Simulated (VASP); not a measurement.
# La3In (Pm-3m) in VASP: a series of runs

The runs below take La3In through single point, with PBEsol.

All numbers are computed with VASP 6.6.1; they aren't measurements. Logs are shortened: lines on timing, memory, paths and dates and some standing lists are left out, and cuts for length are marked.

## 1. The cell of the first run

The structure is cubic, space group Pm-3m (No. 221). Conventional cell: a = 5.017 Å, b = 5.017 Å, c = 5.017 Å, α = 90.00°, β = 90.00°, γ = 90.00°. La (site symmetry 4/mmm) has 8 La at 3.55 Å and 4 In at 3.55 Å within 4.7 Å. In (site symmetry m-3m) has 12 La at 3.55 Å within 4.7 Å.

## 2. Single point, PBEsol (31.56 Å³/atom)

The input, INCAR:

```
SYSTEM = La3In
  ALGO = Normal
  EDIFF = 1E-7
  ENCUT = 520
  GGA = PS
  ISIF = 2
  ISMEAR = -1
  LASPH = .True.
  LCHARG = .False.
  LREAL = .False.
  LWAVE = .False.
  NBANDS = 31
  NELM = 80
  PREC = Accurate
  SIGMA = 0.05
```

The input, KPOINTS:

```
k-points
0
Gamma
  7 7 7
  0 0 0
```

The input, POSCAR:

```
La3In
1.0
    5.0166699531      0.0000000000      0.0000000000
    0.0000000000      5.0166699531      0.0000000000
    0.0000000000      0.0000000000      5.0166699531
La In
3 1
Direct
    0.0000000000      0.5000000000      0.5000000000
    0.5000000000      0.0000000000      0.5000000000
    0.5000000000      0.5000000000      0.0000000000
    0.0000000000      0.0000000000      0.0000000000
```

Potentials or basis: VASP PAW PBE potentials, release 64 (La, In_d).

On the command line:

```sh
cat potpaw_PBE.64/La/POTCAR potpaw_PBE.64/In_d/POTCAR > POTCAR
mpirun -np 1 vasp_std > vasp.out
```

OUTCAR:

```text
SYSTEM = La3In
   EDIFF = 1E-7
   ENCUT = 520
   GGA = PS
   ISIF = 2
   ISMEAR = -1
   LASPH = .True.
   LREAL = .False.
   NELM = 80
   PREC = Accurate

 ion  position               nearest neighbor table
   1  0.000  0.500  0.500-   2 3.55   3 3.55   4 3.55   3 3.55   4 3.55   2 3.55   4 3.55   4 3.55
                             2 3.55   3 3.55   3 3.55   2 3.55
   2  0.500  0.000  0.500-   1 3.55   3 3.55   4 3.55   3 3.55   4 3.55   1 3.55   3 3.55   3 3.55
                             1 3.55   4 3.55   4 3.55   1 3.55
   3  0.500  0.500  0.000-   1 3.55   2 3.55   4 3.55   1 3.55   2 3.55   2 3.55   4 3.55   2 3.55
                             1 3.55   4 3.55   1 3.55   4 3.55
   4  0.000  0.000  0.000-   1 3.55   2 3.55   3 3.55   1 3.55   2 3.55   1 3.55   3 3.55   1 3.55
                             2 3.55   3 3.55   2 3.55   3 3.55

  LATTYP: Found a simple cubic cell.
 ALAT       =     5.0166699531

  Lattice vectors:

 A1 = (   5.0166699531,   0.0000000000,   0.0000000000)
 A2 = (   0.0000000000,   5.0166699531,   0.0000000000)
 A3 = (   0.0000000000,   0.0000000000,   5.0166699531)

Analysis of symmetry for initial positions (statically):
=====================================================================
 Subroutine PRICEL returns:
 Original cell was already a primitive cell.

 Routine SETGRP: Setting up the symmetry group for a
 simple cubic supercell.

 Subroutine GETGRP returns: Found 48 space group operations
 (whereof 48 operations were pure point group operations)
 out of a pool of 48 trial point group operations.

The static configuration has the point symmetry O_h .

Analysis of symmetry for dynamics (positions and initial velocities):
=====================================================================
 Subroutine PRICEL returns:
 Original cell was already a primitive cell.

 Routine SETGRP: Setting up the symmetry group for a
 simple cubic supercell.

 Subroutine GETGRP returns: Found 48 space group operations
 (whereof 48 operations were pure point group operations)
 out of a pool of 48 trial point group operations.

The dynamic configuration has the point symmetry O_h .

 Subroutine INISYM returns: Found 48 space group operations
 (whereof 48 operations are pure point group operations),
 and found     1 'primitive' translations

----------------------------------------------------------------------------------------

                                     Primitive cell

  volume of cell :     126.2544

  direct lattice vectors                    reciprocal lattice vectors
     5.016669953  0.000000000  0.000000000     0.199335418  0.000000000  0.000000000
     0.000000000  5.016669953  0.000000000     0.000000000  0.199335418  0.000000000
     0.000000000  0.000000000  5.016669953     0.000000000  0.000000000  0.199335418

  length of vectors
     5.016669953  5.016669953  5.016669953     0.199335418  0.199335418  0.199335418

  position of ions in fractional coordinates (direct lattice)
     0.000000000  0.500000000  0.500000000
     0.500000000  0.000000000  0.500000000
     0.500000000  0.500000000  0.000000000
     0.000000000  0.000000000  0.000000000

  ion indices of the primitive-cell ions
   primitive index   ion index
                 1           1
                 2           2
                 3           3
                 4           4

----------------------------------------------------------------------------------------

 KPOINTS: k-points

Automatic generation of k-mesh.
 Grid dimensions read from file:
 generate k-points for:    7    7    7

 Generating k-lattice:

  Cartesian coordinates                     Fractional coordinates (reciprocal lattice)
     0.028476488  0.000000000  0.000000000     0.142857143  0.000000000  0.000000000
     0.000000000  0.028476488  0.000000000     0.000000000  0.142857143  0.000000000
     0.000000000  0.000000000  0.028476488     0.000000000  0.000000000  0.142857143

  Length of vectors
     0.028476488  0.028476488  0.028476488

  Shift w.r.t. Gamma in fractional coordinates (k-lattice)
     0.000000000  0.000000000  0.000000000

 Subroutine IBZKPT returns following result:
 ===========================================

 Found     20 irreducible k-points:

 Following reciprocal coordinates:
            Coordinates               Weight
  0.000000  0.000000  0.000000      1.000000
  0.142857  0.000000  0.000000      6.000000
  0.285714  0.000000  0.000000      6.000000
  0.428571  0.000000  0.000000      6.000000
  0.142857  0.142857  0.000000     12.000000
  0.285714  0.142857  0.000000     24.000000
[... 12 lines left out ...]
  0.428571  0.428571  0.285714     24.000000
  0.428571  0.428571  0.428571      8.000000
   k-points           NKPTS =     20   k-points in BZ     NKDIM =     20   number of bands    NBANDS=     31
   number of dos      NEDOS =    301   number of ions     NIONS =      4
   total plane-waves  NPLWV =  64000
   dimension x,y,z NGX =    40 NGY =   40 NGZ =   40
   dimension x,y,z NGXF=    80 NGYF=   80 NGZF=   80
   ions per type =               3   1
   NGX,Y,Z   is equivalent  to a cutoff of  13.26, 13.26, 13.26 a.u.
   NGXF,Y,Z  is equivalent  to a cutoff of  26.51, 26.51, 26.51 a.u.
 SYSTEM =  La3In
   PREC   = accura    normal or accurate (medium, high low for compatibility)
   ISTART =      0    job   : 0-new  1-cont  2-samecut
   ICHARG =      2    charge: 1-file 2-atom 10-const
   ISPIN  =      1    spin polarized calculation?
   LNONCOLLINEAR =      F non collinear calculations
   LSORBIT =      F    spin-orbit coupling
   LASPH  =      T    aspherical Exc in radial PAW
   ENCUT  =  520.0 eV  38.22 Ry    6.18 a.u.   9.33  9.33  9.33*2*pi/ulx,y,z
   NELM   =     80;   NELMIN=  2; NELMDL= -5     # of ELM steps
   EDIFF  = 0.1E-06   stopping-criterion for ELM
   LREAL  =      F    real-space projection
   EDIFFG = 0.1E-05   stopping-criterion for IOM
   NSW    =      0    number of steps for IOM
   IBRION =     -1    ionic relax: 0-MD 1-quasi-New 2-CG
   NFREE  =      0    steps in history (QN), initial steepest desc. (CG)
   ISIF   =      2    stress and relaxation
   ISYM   =      2    0-nonsym 1-usesym 2-fastsym
   POTIM  = 0.5000    time-step for ionic-motion
   TEBEG  =    0.0;   TEEND  =   0.0 temperature during run
   PSTRESS=    0.0 pullay stress
   NELECT =      46.0000    total number of electrons
   NUPDOWN=      -1.0000    fix difference up-down
   EMIN   =  10.00;   EMAX   =-10.00  energy-range for DOS
   EFERMI =   0.00;   METHOD = LEGACY
   ISMEAR =    -1;   SIGMA  =   0.05  broadening in eV -4-tet -1-fermi 0-gaus
   EFERMI_NEDOS =   21; number of points for ismear=-14 and -15
   IALGO  =     38    algorithm
   IMIX   =      4    mixing-type and parameters
     AMIX     =   0.40;   BMIX     =  1.00
     AMIX_MAG =   1.60;   BMIX_MAG =  1.00
  volume/ion in A,a.u.               =      31.56       213.00
  Fermi-wavevector in a.u.,A,eV,Ry     =   1.169262  2.209585 18.601533  1.367174
  Thomas-Fermi vector in A             =   2.305737
   LORBIT       =      0    0 simple, 1 ext, 2 COOP (PROOUT), +10 PAW based schemes
   GGA     = PS    functional components
   LHFCALC =     F    Hartree Fock is set to
   AEXX    =    0.0000 exact exchange contribution
   IVDW    =     0    specifies the selected vdW correction
   LEPSILON=     F    determine dielectric tensor
   LRPA    =     F    only Hartree local field effects (RPA)
 non-spin polarized calculation
  energy-cutoff  :      520.00
  volume of cell :      126.25
 maximum number of plane-waves:      3412
 NGX is ok and might be reduce to    40
   NGX = 19   NGY = 19   NGZ = 19

 number of electron      46.0000010 magnetization

 Free energy of the ion-electron system (eV)
  ---------------------------------------------------
  ext. energy  EPLUGINS =         0.00000000
  ---------------------------------------------------
  free energy    TOTEN  =       -20.34528356 eV

  energy without entropy =      -20.29715058  energy(sigma->0) =      -20.32121707

 E-fermi :   8.3752     XC(G=0): -10.1850

 val. band max:        8.3656311459   @ k =   0.4286   0.4286   0.4286
 cond. band min:       8.3792936828   @ k =   0.4286   0.2857   0.0000
 fundamental gap:      0.0136625370
 Fermi energy:         8.3752220908

 k-point     1 :       0.0000    0.0000    0.0000
  band No.  band energies     occupation
      1     -24.4186      2.00000
      2     -24.0568      2.00000
      3     -24.0568      2.00000
      4      -8.7042      2.00000
      5      -8.7042      2.00000
      6      -8.7042      2.00000
[... 23 lines left out ...]
     30      10.3340      0.00000
     31      10.3371      0.00000

 k-point     2 :       0.1429    0.0000    0.0000
  band No.  band energies     occupation
      1     -24.4032      2.00000
      2     -24.0730      2.00000
      3     -24.0565      2.00000
      4      -8.6686      2.00000
      5      -8.6686      2.00000
      6      -8.6498      2.00000
[... 23 lines left out ...]
     30      10.3360      0.00000
     31      10.3449      0.00000

 k-point     3 :       0.2857    0.0000    0.0000
  band No.  band energies     occupation
      1     -24.3613      2.00000
      2     -24.1169      2.00000
      3     -24.0558      2.00000
      4      -8.5756      2.00000
      5      -8.5756      2.00000
      6      -8.4909      2.00000
[... 23 lines left out ...]
     30      10.2875      0.00000
     31      10.2897      0.00000

 k-point     4 :       0.4286    0.0000    0.0000
  band No.  band energies     occupation
      1     -24.3110      2.00000
      2     -24.1687      2.00000
      3     -24.0552      2.00000
      4      -8.4782      2.00000
      5      -8.4782      2.00000
      6      -8.2455      2.00000
[... 499 lines left out ...]
     30      10.2183      0.00000
     31      10.2447      0.00000

 k-point    19 :       0.4286    0.4286    0.2857
  band No.  band energies     occupation
      1     -24.2034      2.00000
      2     -24.1700      2.00000
      3     -24.1550      2.00000
      4      -9.0403      2.00000
      5      -8.5653      2.00000
      6      -8.4368      2.00000
[... 23 lines left out ...]
     30      10.2350      0.00000
     31      10.2738      0.00000

 k-point    20 :       0.4286    0.4286    0.4286
  band No.  band energies     occupation
      1     -24.1875      2.00000
      2     -24.1693      2.00000
      3     -24.1693      2.00000
      4      -9.1718      2.00000
      5      -8.5618      2.00000
      6      -8.5509      2.00000
[... 23 lines left out ...]
     30      10.1521      0.00000
     31      10.1645      0.00000

------------------------ aborting loop because EDIFF is reached ----------------------------------------

  FORCE on cell =-STRESS in cart. coord.  units (eV):
  Direction    XX          YY          ZZ          XY          YZ          ZX
  --------------------------------------------------------------------------------------
  -------------------------------------------------------------------------------------
  Total       -0.9362755     -0.9362755     -0.9362755     -0.0000000     -0.0000000      0.0000000
  in kB      -11.8814015    -11.8814015    -11.8814015     -0.0000000     -0.0000000      0.0000000
  external PRESSURE =     -11.8814015 kB  Pullay stress =       0.0000000 kB

 VOLUME and BASIS-vectors are now :
 -----------------------------------------------------------------------------
  energy-cutoff  :      520.00
  volume of cell :      126.25
      direct lattice vectors                 reciprocal lattice vectors
     5.016669953  0.000000000  0.000000000     0.199335418  0.000000000  0.000000000
     0.000000000  5.016669953  0.000000000     0.000000000  0.199335418  0.000000000
     0.000000000  0.000000000  5.016669953     0.000000000  0.000000000  0.199335418

 POSITION                                       TOTAL-FORCE (eV/Angst)
 -----------------------------------------------------------------------------------
      0.00000      2.50833      2.50833         0.000000      0.000000      0.000000
      2.50833      0.00000      2.50833         0.000000      0.000000      0.000000
      2.50833      2.50833      0.00000         0.000000      0.000000      0.000000
      0.00000      0.00000      0.00000         0.000000      0.000000      0.000000
 -----------------------------------------------------------------------------------
    total drift:                                0.000000     -0.000000     -0.000000

  FREE ENERGIE OF THE ION-ELECTRON SYSTEM (eV)
  ---------------------------------------------------
  free  energy   TOTEN  =       -20.3452835598 eV

  energy  without entropy=      -20.2971505755  energy(sigma->0) =      -20.32121707
```

It took 2.1 min on 1 thread of Intel Xeon Platinum 8488C (Sapphire Rapids), shared host; peak memory 0.28 GiB.

Results:

```yaml
Free_energy: -20.3453 eV
Pressure: -1.2 GPa
Band_gap_on_the_k_mesh: zero (bands 23 and 24 overlap by 1.13 eV)
```

Caveat: the PAW data sets were made with another functional, which shifts forces and pressure a little; spin-orbit coupling is left out, which moves the levels of the heavy elements.

## 3. Single point, PBEsol (32.55 Å³/atom)

This run uses another cell than the first one, of 32.55 Å³/atom.

The input, INCAR:

```
ALGO     = Normal         # electronic algorithm
EDIFF    = 1E-6           # SCF threshold, eV
ENCUT    = 520            # plane-wave cutoff, eV
GGA      = PS             # functional
ISIF     = 2              # what is computed and relaxed
ISMEAR   = -1             # smearing method
LASPH    = T              # aspherical terms in the spheres
LCHARG   = T              # write CHGCAR
LELF     = T              # ELF
LREAL    = F              # projectors in reciprocal space
LVHAR    = T            
LWAVE    = F              # write WAVECAR
NBANDS   = 31             # bands
NELM     = 60             # most SCF steps
PREC     = Accurate       # precision mode
SIGMA    = 0.05           # smearing width, eV
```

The input, KPOINTS:

```
k-points
0
Gamma
  7 7 7
```

The input, POSCAR:

```
La3In
1.0
    5.0683918462      0.0000000000      0.0000000000
    0.0000000000      5.0683918462      0.0000000000
    0.0000000000      0.0000000000      5.0683918462
La In
3 1
Direct
    0.0000000000      0.5000000000      0.5000000000
    0.5000000000      0.0000000000      0.5000000000
    0.5000000000      0.5000000000      0.0000000000
    0.0000000000      0.0000000000      0.0000000000
```

Potentials or basis: VASP PAW PBE potentials, release 64 (La, In_d).

On the command line:

```sh
cat potpaw_PBE.64/La/POTCAR potpaw_PBE.64/In_d/POTCAR > POTCAR
mpirun -np 1 vasp_std > vasp.out
```

It took 1.9 min on 1 thread of Intel Xeon Platinum 8488C (Sapphire Rapids), shared host; peak memory 0.29 GiB.

Results (log left out):

```yaml
Free_energy: -20.3023 eV
Pressure: -2.3 GPa
Band_gap_on_the_k_mesh: zero (bands 23 and 24 overlap by 1.05 eV)
```

Levels at points of the mesh, in eV from the Fermi level:
| k point | band 21 | band 22 | band 23 | band 24 | band 25 | band 26 |
| --- | --- | --- | --- | --- | --- | --- |
| (0.00, 0.00, 0.00) | -0.90 | -0.87 | -0.87 | -0.87 | 0.83 | 0.83 |

Caveat: the PAW data sets were made with another functional, which shifts forces and pressure a little; spin-orbit coupling is left out, which moves the levels of the heavy elements.

## 4. Single point, PBEsol (33.54 Å³/atom)

This run uses another cell than the first one, of 33.54 Å³/atom.

The input, INCAR:

```
PREC = Accurate ; ENCUT = 520
EDIFF = 1E-7 ; ISMEAR = -1
SIGMA = 0.05 ; LREAL = False
LASPH = True ; NELM = 60
ALGO = Normal ; ISIF = 2
LWAVE = False ; LCHARG = False
GGA = PS ; NBANDS = 31
```

The input, KPOINTS:

```
Automatic mesh
0
Gamma
  7 7 7
```

The input, POSCAR:

```
La3In
1.0
    5.1190791272      0.0000000000      0.0000000000
    0.0000000000      5.1190791272      0.0000000000
    0.0000000000      0.0000000000      5.1190791272
La In
3 1
Direct
    0.0000000000      0.5000000000      0.5000000000
    0.5000000000      0.0000000000      0.5000000000
    0.5000000000      0.5000000000      0.0000000000
    0.0000000000      0.0000000000      0.0000000000
```

On the command line:

```sh
cat potpaw_PBE.64/La/POTCAR potpaw_PBE.64/In_d/POTCAR > POTCAR
mpirun -np 1 vasp_std > vasp.out
```

Run time: 2.1 min. Hardware: 1 thread of Intel Xeon Platinum 8488C (Sapphire Rapids), shared host; peak memory 0.29 GiB.

It converged, with:

| Quantity | Value |
| --- | --- |
| Free energy | -20.2336 eV |
| Pressure | -3.3 GPa |
| Band gap on the k mesh | zero (bands 23 and 24 overlap by 0.96 eV) |

Levels at points of the mesh, in eV from the Fermi level:
| k point | band 21 | band 22 | band 23 | band 24 | band 25 | band 26 |
| --- | --- | --- | --- | --- | --- | --- |
| (0.00, 0.00, 0.00) | -0.86 | -0.81 | -0.81 | -0.81 | 0.81 | 0.81 |

Caveat: the cell stands under tension; the PAW data sets were made with another functional, which shifts forces and pressure a little; spin-orbit coupling is left out, which moves the levels of the heavy elements.

## 5. Summary

| cell | gap on the mesh (eV) | pressure (GPa) |
| --- | --- | --- |
| a = 5.017 Å, 4 atoms | none | -1.2 |
| a = 5.068 Å, 4 atoms | none | -2.3 |
| a = 5.119 Å, 4 atoms | none | -3.3 |

Alike in all rows: task single point; level PBEsol; potentials or basis VASP PAW PBE potentials, release 64 (La, In_d); no spin polarisation; k mesh 7 × 7 × 7; cutoff (eV) 520; smearing fermi-dirac 0.05 eV.

Caveats: the PAW data sets were made with another functional, which shifts forces and pressure a little; spin-orbit coupling is left out, which moves the levels of the heavy elements; the cell stands under tension (at least some runs).

Absolute energies hang on the potentials; compare differences alone.

The gap in the log of VASP goes by the Fermi energy; the results here count the filled bands.